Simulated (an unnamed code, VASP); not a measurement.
# Cross-check of Al2O3 (Corundum) between VASP and the unnamed code, part 2 of 2

Wanted: the spread between two codes on one cell, functional and k mesh. The cell is taken from a series of runs on this material, whose earlier steps may have relaxed, scaled, displaced or heated it; both programs get it as it stands.

VASP 6.6.1 and the unnamed code.

So far: Set-up; the unnamed code: single point, HSE06.

**3. VASP: single point, HSE06**

Level of this step: HSE06; plane waves and PAW (Al, O) (VASP).

The same cell, functional and mesh now go to VASP, with its own data sets.

Lines of VASP's logs that name or quote its potential files are left out.

The run reads the wave functions of an earlier VASP run, which isn't shown here.

The input, INCAR:

```
SYSTEM = Al2O3
PREC = Accurate
ENCUT = 520
EDIFF = 1E-06
NELM = 100
ISMEAR = 0
SIGMA = 0.01
LREAL = .FALSE.
ALGO = Normal
LHFCALC = .TRUE.
AEXX = 0.25
GGA = PE
HFSCREEN = 0.208
LASPH = .TRUE.
NBANDS = 34
PRECFOCK = Fast
LORBIT = 11
LWAVE = .FALSE.
LCHARG = .FALSE.
KPAR = 8
ISIF = 2
```

The input, POSCAR:

```
Al2O3
1.0
    2.4754600000      1.4292074973      4.3318666667
   -2.4754600000      1.4292074973      4.3318666667
    0.0000000000     -2.8584149947      4.3318666667
Al O
4 6
Direct
    0.3534084817      0.3534084817      0.3534084817
    0.1465915183      0.1465915183      0.1465915183
    0.6465915183      0.6465915183      0.6465915183
    0.8534084817      0.8534084817      0.8534084817
    0.5546107065      0.9453892935      0.2500000000
    0.2500000000      0.5546107065      0.9453892935
    0.9453892935      0.2500000000      0.5546107065
    0.4453892935      0.0546107065      0.7500000000
    0.7500000000      0.4453892935      0.0546107065
    0.0546107065      0.7500000000      0.4453892935
```

The input, KPOINTS:

```
Automatic mesh
0
Gamma
4 4 4
0 0 0
```

PAW data sets: Al and O (PBE family, release 64).

The run is started by

```console
$ mpirun -np 8 vasp_std
```

Numbers of over 12 decimals in the logs are rounded to 6 here.

Output:

```text
[banner, memory and clock lines left out]
running    8 mpi-ranks, on    1 nodes
 distrk:  each k-point on    1 cores,    8 groups
 distr:  one band on    1 cores,    1 groups

 POSCAR found type information on POSCAR AlO
 POSCAR found :  2 types and      10 ions
|                                                                             |
|           W    W    AA    RRRRR   N    N  II  N    N   GGGG   !!!           |
|           W    W   A  A   R    R  NN   N  II  NN   N  G    G  !!!           |
|           W    W  A    A  R    R  N N  N  II  N N  N  G       !!!           |
|           W WW W  AAAAAA  RRRRR   N  N N  II  N  N N  G  GGG   !            |
|           WW  WW  A    A  R   R   N   NN  II  N   NN  G    G                |
|           W    W  A    A  R    R  N    N  II  N    N   GGGG   !!!           |
|                                                                             |
|     For optimal performance we recommend to set                             |
|       NCORE = 2 up to number-of-cores-per-socket                            |
|     NCORE specifies how many cores store one orbital (NPAR=cpu/NCORE).      |
|     This setting can greatly improve the performance of VASP for DFT.       |
|     The default, NCORE=1 might be grossly inefficient on modern             |
|     multi-core architectures or massively parallel machines. Do your        |
|     Unfortunately you need to use the default for GW and RPA                |
|     calculations (for HF NCORE is supported but not extensively tested      |
|     yet).                                                                   |
|                                                                             |

 LDA part: xc-table for (Slater+PW92), standard interpolation
 found WAVECAR, reading the header
 POSCAR, INCAR and KPOINTS ok, starting setup
 FFT: planning ... GRIDC
 FFT: planning ... GRID_SOFT
 FFT: planning ... GRID
 reading WAVECAR
 the WAVECAR file was read successfully
 initial charge from wavefunction
 entering main loop
       N       E                     dE             d eps       ncg     rms          rms(c)
DAV:   1    -0.897052937021E+02   -0.89705E+02   -0.20889E+00  1160   0.788E+00    0.137E+01
DAV:   2    -0.897194210638E+02   -0.14127E-01   -0.49521E-02  1088   0.118E+00    0.957E+00
DAV:   3    -0.897148877546E+02    0.45333E-02   -0.33401E-03  1066   0.312E-01    0.597E+00
DAV:   4    -0.897136591592E+02    0.12286E-02   -0.79949E-04  1094   0.148E-01    0.359E+00
DAV:   5    -0.897132354495E+02    0.42371E-03   -0.13088E-04  1086   0.778E-02    0.213E+00
DAV:   6    -0.897130881783E+02    0.14727E-03   -0.58113E-05  1086   0.562E-02    0.124E+00
DAV:   7    -0.897130415566E+02    0.46622E-04   -0.18102E-05  1078   0.305E-02    0.719E-01
DAV:   8    -0.897130263493E+02    0.15207E-04   -0.58479E-06  1078   0.163E-02    0.415E-01
DAV:   9    -0.897130212540E+02    0.50954E-05   -0.19682E-06   760   0.948E-03    0.243E-01
DAV:  10    -0.897130199553E+02    0.12987E-05   -0.94096E-07   634   0.704E-03    0.140E-01
DAV:  11    -0.897130195936E+02    0.36173E-06   -0.30293E-07   508   0.386E-03
   1 F= -.89713020E+02 E0= -.89713020E+02  d E =-.402377E-13
```

OUTCAR, selected parts (step 3):

```text
ion  position               nearest neighbor table
   1  0.353  0.353  0.353-   9 1.91   8 1.91  10 1.91   7 2.02   6 2.02   5 2.02   2 2.69   3 2.91
                             3 2.91   3 2.91   2 3.30   2 3.30   2 3.30
   2  0.147  0.147  0.147-  10 1.91   8 1.91   9 1.91   6 2.02   7 2.02   5 2.02   1 2.69   4 2.91
                             4 2.91   4 2.91   1 3.30   1 3.30   1 3.30
   3  0.647  0.647  0.647-   6 1.91   5 1.91   7 1.91  10 2.02   9 2.02   8 2.02   4 2.69   1 2.91
                             1 2.91   1 2.91   4 3.30   4 3.30   4 3.30
   4  0.853  0.853  0.853-   7 1.91   5 1.91   6 1.91   9 2.02  10 2.02   8 2.02   3 2.69   2 2.91
                             2 2.91   2 2.91   3 3.30   3 3.30   3 3.30
   5  0.555  0.945  0.250-   3 1.91   4 1.91   1 2.02   2 2.02
   6  0.250  0.555  0.945-   3 1.91   4 1.91   2 2.02   1 2.02
   7  0.945  0.250  0.555-   4 1.91   3 1.91   1 2.02   2 2.02
   8  0.445  0.055  0.750-   1 1.91   2 1.91   3 2.02   4 2.02
   9  0.750  0.445  0.055-   1 1.91   2 1.91   4 2.02   3 2.02
  10  0.055  0.750  0.445-   2 1.91   1 1.91   3 2.02   4 2.02

  LATTYP: Found a trigonal (rhomboedric) cell.
 ALAT       =     5.1899523216
 COS(alpha) =     0.5449961351

 Subroutine GETGRP returns: Found 12 space group operations
 (whereof  6 operations were pure point group operations)

The static configuration has the point symmetry S_6 .
 The point group associated with its full space group is D_3d.

 Found     13 irreducible k-points:

   k-points           NKPTS =     13   k-points in BZ     NKDIM =     64   number of bands    NBANDS=     34

   dimension x,y,z NGX =    40 NGY =   40 NGZ =   40
   dimension x,y,z NGXF=    80 NGYF=   80 NGZF=   80

   ENCUT  =  520.0 eV  38.22 Ry    6.18 a.u.   9.65  9.65  9.65*2*pi/ulx,y,z

   NELECT =      48.0000    total number of electrons

 k-points in reciprocal lattice and weights: Automatic mesh
   0.00000000  0.00000000  0.00000000       0.016
   0.25000000  0.00000000 -0.00000000       0.094
   0.50000000  0.00000000 -0.00000000       0.047
   0.25000000  0.25000000  0.00000000       0.094
   0.50000000  0.25000000 -0.00000000       0.188
  -0.25000000  0.25000000  0.00000000       0.094
   0.50000000  0.50000000  0.00000000       0.047
   0.25000000  0.25000000  0.25000000       0.031
   0.50000000  0.25000000  0.25000000       0.094
  -0.25000000  0.25000000  0.25000000       0.094
   0.50000000  0.50000000  0.25000000       0.094
  -0.25000000  0.50000000  0.25000000       0.094
   0.50000000  0.50000000  0.50000000       0.016

  exchange ACFDT corr.  =         0.00000000  see jH, gK, PRB 81, 115126

 average (electrostatic) potential at core
       1 -68.8091       2 -68.8091       3 -68.8091       4 -68.8091       5 -61.7111
       6 -61.7111       7 -61.7111       8 -61.7111       9 -61.7111      10 -61.7111

 E-fermi :   4.2946

 k-point     1 :       0.0000    0.0000    0.0000
  band No.  band energies     occupation
    ...
     20       3.5233      2.00000
     21       3.5233      2.00000
     22       3.9124      2.00000
     23       3.9124      2.00000
     24       4.2482      2.00000
     25      10.9680      0.00000
     26      14.1267      0.00000
     27      15.8752      0.00000
     28      16.5286      0.00000
     29      17.3083      0.00000
    ...

 k-point     2 :       0.2500    0.0000   -0.0000
  band No.  band energies     occupation
    ...
     20       2.9390      2.00000
     21       3.3298      2.00000
     22       3.6693      2.00000
     23       3.8590      2.00000
     24       4.0799      2.00000
     25      12.2992      0.00000
     26      15.1235      0.00000
     27      15.3146      0.00000
     28      15.7259      0.00000
     29      16.4611      0.00000
    ...

 k-point     3 :       0.5000    0.0000   -0.0000
  band No.  band energies     occupation
    ...
     20       2.8401      2.00000
     21       3.1746      2.00000
     22       3.1746      2.00000
     23       3.8445      2.00000
     24       3.8445      2.00000
     25      14.4432      0.00000
     26      14.4432      0.00000
     27      14.8669      0.00000
     28      14.8669      0.00000
     29      17.0077      0.00000
    ...

  Total      -13.4048481    -13.4048481     -4.9273655      0.0000000      0.0000000      0.0000000
  in kB     -233.5581078   -233.5581078    -85.8514893      0.0000000      0.0000000      0.0000000
  external PRESSURE =    -184.3225683 kB  Pullay stress =       0.0000000 kB

  energy-cutoff  :      520.00
  volume of cell :       91.96
      direct lattice vectors                 reciprocal lattice vectors
     2.475460000  1.429207497  4.331866667     0.201982662  0.116614744  0.076949121
    -2.475460000  1.429207497  4.331866667    -0.201982662  0.116614744  0.076949121
     0.000000000 -2.858414995  4.331866667     0.000000000 -0.233229488  0.076949121

 POSITION                                       TOTAL-FORCE (eV/Angst)
 -----------------------------------------------------------------------------------
      0.00000     -0.00000      4.59276        -0.000000      0.000000     -0.044017
      0.00000     -0.00000      1.90504        -0.000000     -0.000000      0.044017
      0.00000     -0.00000      8.40284        -0.000000     -0.000000      0.044017
      0.00000     -0.00000     11.09056        -0.000000      0.000000     -0.044017
     -0.96736      1.42921      7.58077        -0.030271     -0.000000      0.000000
     -0.75405     -1.55236      7.58077         0.015136     -0.026216     -0.000000
      1.72141      0.12315      7.58077         0.015136      0.026216     -0.000000
      0.96736     -1.42921      5.41483         0.030271      0.000000     -0.000000
      0.75405      1.55236      5.41483        -0.015136      0.026216     -0.000000
     -1.72141     -0.12315      5.41483        -0.015136     -0.026216     -0.000000
 -----------------------------------------------------------------------------------
    total drift:                               -0.000000     -0.000000      0.000000

  FREE ENERGIE OF THE ION-ELECTRON SYSTEM (eV)
  ---------------------------------------------------
  free  energy   TOTEN  =       -89.7130195936 eV

  energy  without entropy=      -89.7130195936  energy(sigma->0) =      -89.71301959

 total charge
# of ion       s       p       d       tot
------------------------------------------
    1        0.333   0.365   0.000   0.698
    2        0.333   0.365   0.000   0.698
    3        0.333   0.365   0.000   0.698
    4        0.333   0.365   0.000   0.698
    5        1.550   3.613   0.000   5.163
    6        1.550   3.613   0.000   5.163
    7        1.550   3.613   0.000   5.163
    8        1.550   3.613   0.000   5.163
    9        1.550   3.613   0.000   5.163
   10        1.550   3.613   0.000   5.163
--------------------------------------------------
tot         10.629  23.140   0.000  33.769

[... 3 further parts left out ...]
```

The run ends at a pressure of -18.43 GPa, with forces up to 0.044 eV/Å.

**4. Differences**

Known differences besides the potentials themselves: exact exchange at q = 0 is treated differently, which shows on coarse meshes; VASP keeps PBE cores, the unnamed code makes them for the functional; fixed occupations in the unnamed code, narrow Gaussian smearing in VASP; the cutoff is 420 eV in the unnamed code and 520 eV in VASP; VASP takes a coarser grid for exact exchange (PRECFOCK = Fast). Total energies have different zeros and are not compared.

Both answers:

```csv
quantity,unnamed code,VASP,difference
gap on the k mesh (eV),6.751,6.720,+0.032
```

A gap on the mesh is an upper bound, since the band edges may lie between its points.

**5. Summary of results**

```json
{
 "difference in gap on the k mesh (single point, HSE06)": "0.032 eV"
}
```

In words: The difference in gap on the k mesh is 0.032 eV (single point, HSE06), within the 0.08 eV picked in this series as the mark of a large difference. How closely two codes agree says nothing of how well the functional describes the real material.

[Lines on the potential files, build, host, timing and source positions are cut from VASP's logs without a mark.]

[Logs are printed without paths, hosts, clocks, repeated set-up lines and the standing remarks that a program may print on its own settings, such as how far it seeks lower states.]

[Hosts, paths, dates, database ids (printed as entryN), source tags and the programs' standing remarks are cut or masked in the printed files.]

[VASP runs that did not converge can be left out without a line of their own.]
